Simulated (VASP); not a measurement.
# YSb (I4/mmm) in VASP: notebook

YSb is run at these levels: r2SCAN; tasks: single point.

Program: VASP 6.6.1. These are calculated values, not measurements. Logs are shortened: lines on timing, memory, paths and dates and some standing lists are left out, and cuts for length are marked.

**1. The cell of the first run**

It takes space group I4/mmm (No. 139, tetragonal). The conventional cell has a = 4.268 Å, b = 4.268 Å, c = 6.190 Å, α = 90.00°, β = 90.00°, γ = 90.00°. Within 4.0 Å of Y (site symmetry 4/mmm) lie 6 Sb at 3.02 to 3.10 Å. Sb (site symmetry 4/mmm) has 6 Y at 3.02 to 3.10 Å within 4.0 Å.

**2. Single point, r2SCAN (strain -0.025 along x and y, +0.000 along z)**

The input, POSCAR:

```
YSb
1.0
    0.0000000000      3.0176250000      3.0950000000
    3.0176250000      0.0000000000      3.0950000000
    3.0176250000      3.0176250000      0.0000000000
Y Sb
1 1
Direct
    0.5000000000      0.5000000000      0.5000000000
    0.0000000000      0.0000000000      0.0000000000
```

The input, INCAR.step1:

```
SYSTEM = YSb
PREC = Accurate ; ENCUT = 520
ISMEAR = 0 ; SIGMA = 0.15
LREAL = .False. ; LASPH = .True.
NELM = 80 ; NBANDS = 15
GGA = PE ; ALGO = Normal
EDIFF = 1E-4 ; LWAVE = .True.
LCHARG = .False.
```

The input, INCAR.step2:

```
SYSTEM = YSb
PREC = Accurate ; ENCUT = 520
EDIFF = 1E-7 ; ISMEAR = 0
SIGMA = 0.15 ; LREAL = .False.
LASPH = .True. ; NELM = 80
ALGO = Normal ; ISIF = 2
LWAVE = .False. ; LCHARG = .False.
METAGGA = R2SCAN ; LMIXTAU = .True.
NBANDS = 15 ; ISTART = 1
```

The input, KPOINTS:

```
regular mesh
0
Gamma
  14 14 14
  0 0 0
```

Potentials or basis: VASP PAW PBE potentials, release 64 (Y_sv, Sb).

Launch:

```sh
$ cat potpaw_PBE.64/Y_sv/POTCAR potpaw_PBE.64/Sb/POTCAR > POTCAR
$ cp INCAR.step1 INCAR
$ mpirun -np 1 vasp_std > vasp.out
$ cp INCAR.step2 INCAR
$ mpirun -np 1 vasp_std > vasp.out
```

OUTCAR:

```text
SYSTEM = YSb
   PREC = Accurate
   ENCUT = 520
   EDIFF = 1E-7
   ISMEAR = 0
   LREAL = .False.
   LASPH = .True.
   NELM = 80
   ISIF = 2
   METAGGA = R2SCAN
   ISTART = 1

 ion  position               nearest neighbor table
   1  0.500  0.500  0.500-   2 3.02   2 3.02   2 3.02   2 3.02   2 3.10   2 3.10
   2  0.000  0.000  0.000-   1 3.02   1 3.02   1 3.02   1 3.02   1 3.10   1 3.10

  LATTYP: Found a body centered tetragonal cell.
 ALAT       =     4.2675662012
 C/A-ratio  =     1.4504754486

  Lattice vectors:

 A1 = (  -3.0176250000,   0.0000000000,   3.0950000000)
 A2 = (   3.0176250000,   0.0000000000,   3.0950000000)
 A3 = (   0.0000000000,   3.0176250000,  -3.0950000000)

Analysis of symmetry for initial positions (statically):
=====================================================================
 Subroutine PRICEL returns:
 Original cell was already a primitive cell.

 Routine SETGRP: Setting up the symmetry group for a
 body centered tetragonal supercell.

 Subroutine GETGRP returns: Found 16 space group operations
 (whereof 16 operations were pure point group operations)
 out of a pool of 16 trial point group operations.

The static configuration has the point symmetry D_4h.

Analysis of symmetry for dynamics (positions and initial velocities):
=====================================================================
 Subroutine PRICEL returns:
 Original cell was already a primitive cell.

 Routine SETGRP: Setting up the symmetry group for a
 body centered tetragonal supercell.

 Subroutine GETGRP returns: Found 16 space group operations
 (whereof 16 operations were pure point group operations)
 out of a pool of 16 trial point group operations.

The dynamic configuration has the point symmetry D_4h.

 Subroutine INISYM returns: Found 16 space group operations
 (whereof 16 operations are pure point group operations),
 and found     1 'primitive' translations

----------------------------------------------------------------------------------------

                                     Primitive cell

  volume of cell :      56.3665

  direct lattice vectors                    reciprocal lattice vectors
     0.000000000  3.017625000  3.095000000    -0.165693219  0.165693219  0.161550889
     3.017625000  0.000000000  3.095000000     0.165693219 -0.165693219  0.161550889
     3.017625000  3.017625000  0.000000000     0.165693219  0.165693219 -0.161550889

  length of vectors
     4.322624855  4.322624855  4.267566201     0.284617595  0.284617595  0.284617595

  position of ions in fractional coordinates (direct lattice)
     0.500000000  0.500000000  0.500000000
     0.000000000  0.000000000  0.000000000

  ion indices of the primitive-cell ions
   primitive index   ion index
                 1           1
                 2           2

----------------------------------------------------------------------------------------

 KPOINTS: regular mesh

Automatic generation of k-mesh.
 Grid dimensions read from file:
 generate k-points for:   14   14   14

 Generating k-lattice:

  Cartesian coordinates                     Fractional coordinates (reciprocal lattice)
    -0.011835230  0.011835230  0.011539349     0.071428571  0.000000000  0.000000000
     0.011835230 -0.011835230  0.011539349     0.000000000  0.071428571  0.000000000
     0.011835230  0.011835230 -0.011539349     0.000000000  0.000000000  0.071428571

  Length of vectors
     0.020329828  0.020329828  0.020329828

  Shift w.r.t. Gamma in fractional coordinates (k-lattice)
     0.000000000  0.000000000  0.000000000

 Subroutine IBZKPT returns following result:
 ===========================================

 Found    244 irreducible k-points:

 Following reciprocal coordinates:
            Coordinates               Weight
  0.000000  0.000000  0.000000      1.000000
  0.071429  0.000000  0.000000      8.000000
  0.142857  0.000000  0.000000      8.000000
  0.214286  0.000000  0.000000      8.000000
  0.285714  0.000000  0.000000      8.000000
  0.357143  0.000000  0.000000      8.000000
[... 16 lines left out ...]
  0.214286  0.142857  0.000000      8.000000
  0.285714  0.142857  0.000000      8.000000
 [... further k-points ...]
   k-points           NKPTS =    244   k-points in BZ     NKDIM =    244   number of bands    NBANDS=     15
   number of dos      NEDOS =    301   number of ions     NIONS =      2
   total plane-waves  NPLWV =  32768
   dimension x,y,z NGX =    32 NGY =   32 NGZ =   32
   dimension x,y,z NGXF=    64 NGYF=   64 NGZF=   64
   ions per type =               1   1
   NGX,Y,Z   is equivalent  to a cutoff of  12.31, 12.31, 12.47 a.u.
   NGXF,Y,Z  is equivalent  to a cutoff of  24.61, 24.61, 24.93 a.u.
 SYSTEM =  YSb
   PREC   = accura    normal or accurate (medium, high low for compatibility)
   ISTART =      1    job   : 0-new  1-cont  2-samecut
   ICHARG =      0    charge: 1-file 2-atom 10-const
   ISPIN  =      1    spin polarized calculation?
   LNONCOLLINEAR =      F non collinear calculations
   LSORBIT =      F    spin-orbit coupling
   LASPH  =      T    aspherical Exc in radial PAW
   ENCUT  =  520.0 eV  38.22 Ry    6.18 a.u.   8.04  8.04  7.93*2*pi/ulx,y,z
   NELM   =     80;   NELMIN=  2; NELMDL=  0     # of ELM steps
   EDIFF  = 0.1E-06   stopping-criterion for ELM
   LREAL  =      F    real-space projection
   EDIFFG = 0.1E-05   stopping-criterion for IOM
   NSW    =      0    number of steps for IOM
   IBRION =     -1    ionic relax: 0-MD 1-quasi-New 2-CG
   NFREE  =      0    steps in history (QN), initial steepest desc. (CG)
   ISIF   =      2    stress and relaxation
   ISYM   =      2    0-nonsym 1-usesym 2-fastsym
   POTIM  = 0.5000    time-step for ionic-motion
   TEBEG  =    0.0;   TEEND  =   0.0 temperature during run
   PSTRESS=    0.0 pullay stress
   NELECT =      16.0000    total number of electrons
   NUPDOWN=      -1.0000    fix difference up-down
   EMIN   =  10.00;   EMAX   =-10.00  energy-range for DOS
   EFERMI =   0.00;   METHOD = LEGACY
   ISMEAR =     0;   SIGMA  =   0.15  broadening in eV -4-tet -1-fermi 0-gaus
   EFERMI_NEDOS =   21; number of points for ismear=-14 and -15
   IALGO  =     38    algorithm
   IMIX   =      4    mixing-type and parameters
     AMIX     =   0.40;   BMIX     =  1.00
     AMIX_MAG =   1.60;   BMIX_MAG =  1.00
  volume/ion in A,a.u.               =      28.18       190.19
  Fermi-wavevector in a.u.,A,eV,Ry     =   1.075906  2.033168 15.749754  1.157574
  Thomas-Fermi vector in A             =   2.211776
   LORBIT       =      0    0 simple, 1 ext, 2 COOP (PROOUT), +10 PAW based schemes
   METAGGA = R2SCAN    functional components
   LHFCALC =     F    Hartree Fock is set to
   AEXX    =    0.0000 exact exchange contribution
   IVDW    =     0    specifies the selected vdW correction
   LEPSILON=     F    determine dielectric tensor
   LRPA    =     F    only Hartree local field effects (RPA)
 non-spin polarized calculation
 Gauss-broadening in eV      SIGMA  =   0.15
  energy-cutoff  :      520.00
  volume of cell :       56.37
 maximum number of plane-waves:      1536
   NGX = 17   NGY = 17   NGZ = 15

 number of electron      16.0000001 magnetization

 Free energy of the ion-electron system (eV)
  ---------------------------------------------------
  ext. energy  EPLUGINS =         0.00000000
  ---------------------------------------------------
  free energy    TOTEN  =       -48.73416462 eV

  energy without entropy =      -48.73161195  energy(sigma->0) =      -48.73288828

 E-fermi :   5.5942     XC(G=0): -10.3836

 val. band max:        5.5786129537   @ k =   0.5000   0.4286   0.0000
 cond. band min:       5.6146604604   @ k =   0.0714   0.0000   0.0000
 fundamental gap:      0.0360475067
 Fermi energy:         5.5942300406

 k-point     1 :       0.0000    0.0000    0.0000
  band No.  band energies     occupation
      1     -38.7321      2.00000
      2     -18.0544      2.00000
      3     -18.0474      2.00000
      4     -18.0474      2.00000
      5      -4.9549      2.00000
      6       6.2236      0.00000
      7       6.2951      0.00000
      8       6.2951      0.00000
      9       6.7219      0.00000
     10       6.9113      0.00000
     11       6.9113      0.00000
     12       7.3466      0.00000
     13       7.4801      0.00000
     14      10.7272      0.00000
     15      12.6839      0.00000

 k-point     2 :       0.0714    0.0000    0.0000
  band No.  band energies     occupation
      1     -38.7318      2.00000
      2     -18.0581      2.00000
      3     -18.0508      2.00000
      4     -18.0474      2.00000
      5      -4.8938      2.00000
      6       5.6147      0.84726
      7       5.7862      0.07027
      8       5.8460      0.01762
      9       6.9125      0.00000
     10       7.0248      0.00000
     11       7.1997      0.00000
     12       7.8336      0.00000
     13       7.9713      0.00000
     14      11.0628      0.00000
     15      12.8618      0.00000

 k-point     3 :       0.1429    0.0000    0.0000
  band No.  band energies     occupation
      1     -38.7308      2.00000
      2     -18.0757      2.00000
      3     -18.0533      2.00000
      4     -18.0475      2.00000
      5      -4.7152      2.00000
      6       4.6052      2.00000
      7       5.1363      1.99998
      8       5.1924      1.99985
      9       7.1303      0.00000
     10       7.2215      0.00000
     11       7.4597      0.00000
     12       8.7371      0.00000
     13       8.8862      0.00000
     14      11.8492      0.00000
     15      13.3014      0.00000
[... 343 lines left out ...]
 k-point    23 :       0.2143    0.1429    0.0000
  band No.  band energies     occupation
      1     -38.7294      2.00000
      2     -18.0897      2.00000
      3     -18.0576      2.00000
      4     -18.0574      2.00000
      5      -4.4943      2.00000
      6       3.4989      2.00000
      7       4.9739      2.00000
      8       5.1395      1.99998
      9       6.4122      0.00000
     10       7.7379      0.00000
     11       8.3989      0.00000
     12       8.7349      0.00000
     13       9.5974      0.00000
     14      13.1418      0.00000
     15      13.9281      0.00000

 k-point    24 :       0.2857    0.1429    0.0000
  band No.  band energies     occupation
      1     -38.7280      2.00000
      2     -18.1126      2.00000
      3     -18.0602      2.00000
      4     -18.0593      2.00000
      5      -4.2304      2.00000
      6       2.9091      2.00000
      7       4.3219      2.00000
      8       4.6932      2.00000
      9       6.7017      0.00000
     10       8.0415      0.00000
     11       8.5574      0.00000
     12       9.4498      0.00000
     13      10.4696      0.00000
     14      12.7583      0.00000
     15      14.0468      0.00000

 [... further k-points ...]
[... 5 lines left out ...]
  --------------------------------------------------------------------------------------
  -------------------------------------------------------------------------------------
  Total        2.0598413      2.0598413      0.5970389      0.0000000     -0.0000000     -0.0000000
  in kB       58.5494968     58.5494968     16.9703966      0.0000000     -0.0000000     -0.0000000
  external PRESSURE =      44.6897967 kB  Pullay stress =       0.0000000 kB

 VOLUME and BASIS-vectors are now :
 -----------------------------------------------------------------------------
  energy-cutoff  :      520.00
  volume of cell :       56.37
      direct lattice vectors                 reciprocal lattice vectors
     0.000000000  3.017625000  3.095000000    -0.165693219  0.165693219  0.161550889
     3.017625000  0.000000000  3.095000000     0.165693219 -0.165693219  0.161550889
     3.017625000  3.017625000  0.000000000     0.165693219  0.165693219 -0.161550889

 POSITION                                       TOTAL-FORCE (eV/Angst)
 -----------------------------------------------------------------------------------
      3.01762      3.01762      3.09500         0.000000      0.000000      0.000000
      0.00000      0.00000      0.00000         0.000000      0.000000     -0.000000
 -----------------------------------------------------------------------------------
    total drift:                               -0.000000     -0.000000      0.000000

  FREE ENERGIE OF THE ION-ELECTRON SYSTEM (eV)
  ---------------------------------------------------
  free  energy   TOTEN  =       -48.7341646157 eV

  energy  without entropy=      -48.7316119506  energy(sigma->0) =      -48.73288828
```

Run time: 8.6 min. Hardware: 1 thread of Intel Xeon Platinum 8375C at 2.90GHz (Ice Lake), shared host; peak memory 0.39 GiB.

Results:

- Free energy: -48.7342 eV
- Pressure: 4.5 GPa
- Band gap on the k mesh: zero (bands 8 and 9 overlap by 1.13 eV)

Caveat: the cell differs from its parent crystal (strain -0.025 along x and y, +0.000 along z); the cell stands under pressure; the PAW data sets were made with another functional, which shifts forces and pressure a little; spin-orbit coupling is left out, which moves the levels of the heavy elements.

**3. Single point, r2SCAN (strain +0.025 along x and y, +0.050 along z)**

The input, POSCAR:

```
YSb
1.0
    0.0000000000      3.1723750000      3.2497500000
    3.1723750000      0.0000000000      3.2497500000
    3.1723750000      3.1723750000      0.0000000000
Y Sb
1 1
Direct
    0.5000000000      0.5000000000      0.5000000000
    0.0000000000      0.0000000000      0.0000000000
```

The input, INCAR.step1:

```
  ALGO = Normal
  EDIFF = 1E-4
  ENCUT = 520
  GGA = PE
  ISMEAR = 0
  LASPH = T
  LCHARG = F
  LREAL = F
  LWAVE = T
  NBANDS = 15
  NELM = 60
  PREC = Accurate
  SIGMA = 0.15
```

The input, INCAR.step2:

```
  ALGO = Normal
  EDIFF = 1E-6
  ENCUT = 520
  ISIF = 2
  ISMEAR = 0
  ISTART = 1
  LASPH = T
  LCHARG = F
  LMIXTAU = T
  LREAL = F
  LWAVE = F
  METAGGA = R2SCAN
  NBANDS = 15
  NELM = 60
  PREC = Accurate
  SIGMA = 0.15
```

The input, KPOINTS:

```
k-points
0
Gamma
  14 14 14
```

Potentials or basis: VASP PAW PBE potentials, release 64 (Y_sv, Sb).

Launch:

```sh
$ cat potpaw_PBE.64/Y_sv/POTCAR potpaw_PBE.64/Sb/POTCAR > POTCAR
$ cp INCAR.step1 INCAR
$ mpirun -np 1 vasp_std > vasp.out
$ cp INCAR.step2 INCAR
$ mpirun -np 1 vasp_std > vasp.out
```

OUTCAR:

```text
EDIFF = 1E-6
   ENCUT = 520
   ISIF = 2
   ISMEAR = 0
   ISTART = 1
   LASPH = T
   LREAL = F
   METAGGA = R2SCAN
   NELM = 60
   PREC = Accurate

 ion  position               nearest neighbor table
   1  0.500  0.500  0.500-   2 3.17   2 3.17   2 3.17   2 3.17   2 3.25   2 3.25
   2  0.000  0.000  0.000-   1 3.17   1 3.17   1 3.17   1 3.17   1 3.25   1 3.25

  LATTYP: Found a body centered tetragonal cell.
 ALAT       =     4.4864157499
 C/A-ratio  =     1.4487065761

  Lattice vectors:

 A1 = (  -3.1723750000,   0.0000000000,   3.2497500000)
 A2 = (   3.1723750000,   0.0000000000,   3.2497500000)
 A3 = (   0.0000000000,   3.1723750000,  -3.2497500000)

Analysis of symmetry for initial positions (statically):
=====================================================================
 Subroutine PRICEL returns:
 Original cell was already a primitive cell.

 Routine SETGRP: Setting up the symmetry group for a
 body centered tetragonal supercell.

 Subroutine GETGRP returns: Found 16 space group operations
 (whereof 16 operations were pure point group operations)
 out of a pool of 16 trial point group operations.

The static configuration has the point symmetry D_4h.

Analysis of symmetry for dynamics (positions and initial velocities):
[... 169 lines left out ...]
      1     -40.4843      2.00000
      2     -19.7557      2.00000
      3     -19.7380      2.00000
      4     -19.7380      2.00000
      5      -5.5279      2.00000
      6       4.8492      0.00204
      7       4.8687      0.00108
      8       4.8687      0.00108
      9       5.5971      0.00000
     10       5.7454      0.00000
     11       5.7454      0.00000
     12       6.0108      0.00000
     13       6.1108      0.00000
     14       8.2433      0.00000
[... 401 lines left out ...]
      2     -19.7806      2.00000
      3     -19.7481      2.00000
      4     -19.7443      2.00000
      5      -4.9659      2.00000
      6       1.9842      2.00000
      7       3.2816      2.00000
      8       3.5757      2.00000
      9       5.5556      0.00000
     10       6.6177      0.00000
     11       7.0099      0.00000
     12       7.7131      0.00000
     13       8.4495      0.00000
     14      10.7680      0.00000
     15      11.5580      0.00000

 [... further k-points ...]
[... 5 lines left out ...]
  --------------------------------------------------------------------------------------
  -------------------------------------------------------------------------------------
  Total       -1.6125501     -1.6125501     -2.4051758      0.0000000      0.0000000      0.0000000
  in kB      -39.4979731    -39.4979731    -58.9126309      0.0000000      0.0000000      0.0000000
  external PRESSURE =     -45.9695257 kB  Pullay stress =       0.0000000 kB

 VOLUME and BASIS-vectors are now :
 -----------------------------------------------------------------------------
  energy-cutoff  :      520.00
  volume of cell :       65.41
      direct lattice vectors                 reciprocal lattice vectors
     0.000000000  3.172375000  3.249750000    -0.157610623  0.157610623  0.153857989
     3.172375000  0.000000000  3.249750000     0.157610623 -0.157610623  0.153857989
     3.172375000  3.172375000  0.000000000     0.157610623  0.157610623 -0.153857989

 POSITION                                       TOTAL-FORCE (eV/Angst)
 -----------------------------------------------------------------------------------
      3.17238      3.17238      3.24975         0.000000      0.000000      0.000000
      0.00000      0.00000      0.00000         0.000000      0.000000      0.000000
 -----------------------------------------------------------------------------------
    total drift:                                0.000000      0.000000      0.000000

  FREE ENERGIE OF THE ION-ELECTRON SYSTEM (eV)
  ---------------------------------------------------
  free  energy   TOTEN  =       -48.7003795814 eV

  energy  without entropy=      -48.6982161884  energy(sigma->0) =      -48.69929788
```

OSZICAR.step1:

```text
N       E                     dE             d eps       ncg     rms          rms(c)
DAV:   1     0.524430372077E+02    0.52443E+02   -0.68843E+03  7328   0.912E+02
DAV:   2    -0.953373946946E+01   -0.61977E+02   -0.58375E+02  9825   0.201E+02
DAV:   3    -0.136900342386E+02   -0.41563E+01   -0.41111E+01 12818   0.360E+01
DAV:   4    -0.137903522812E+02   -0.10032E+00   -0.10027E+00  9022   0.516E+00
DAV:   5    -0.137921802956E+02   -0.18280E-02   -0.18276E-02 10930   0.651E-01    0.209E+01
DAV:   6    -0.129044340684E+02    0.88775E+00   -0.10130E+00  8344   0.566E+00    0.160E+01
DAV:   7    -0.128452432526E+02    0.59191E-01   -0.57357E-01 10196   0.429E+00    0.515E+00
DAV:   8    -0.128309599218E+02    0.14283E-01   -0.15299E-01  7922   0.234E+00    0.495E-01
DAV:   9    -0.128255615464E+02    0.53984E-02   -0.17616E-02  8237   0.880E-01    0.233E-01
DAV:  10    -0.128255190726E+02    0.42474E-04   -0.10879E-03  9239   0.252E-01    0.226E-01
DAV:  11    -0.128255657668E+02   -0.46694E-04   -0.18133E-04  8632   0.114E-01
   1 F= -.12825566E+02 E0= -.12824110E+02  d E =-.291063E-02
```

Wall time 23 min (1 thread of Intel Xeon 8481C, shared host); peak memory 0.45 GiB.

What came out:

```
Free energy            : -48.7004 eV
Pressure               : -4.6 GPa
Band gap on the k mesh : zero (bands 8 and 9 overlap by 0.55 eV)
```

Caveat: the cell differs from its parent crystal (strain +0.025 along x and y, +0.050 along z); the cell stands under tension; the PAW data sets were made with another functional, which shifts forces and pressure a little; spin-orbit coupling is left out, which moves the levels of the heavy elements.

The gap in the log of VASP goes by the Fermi energy; the results here count the filled bands.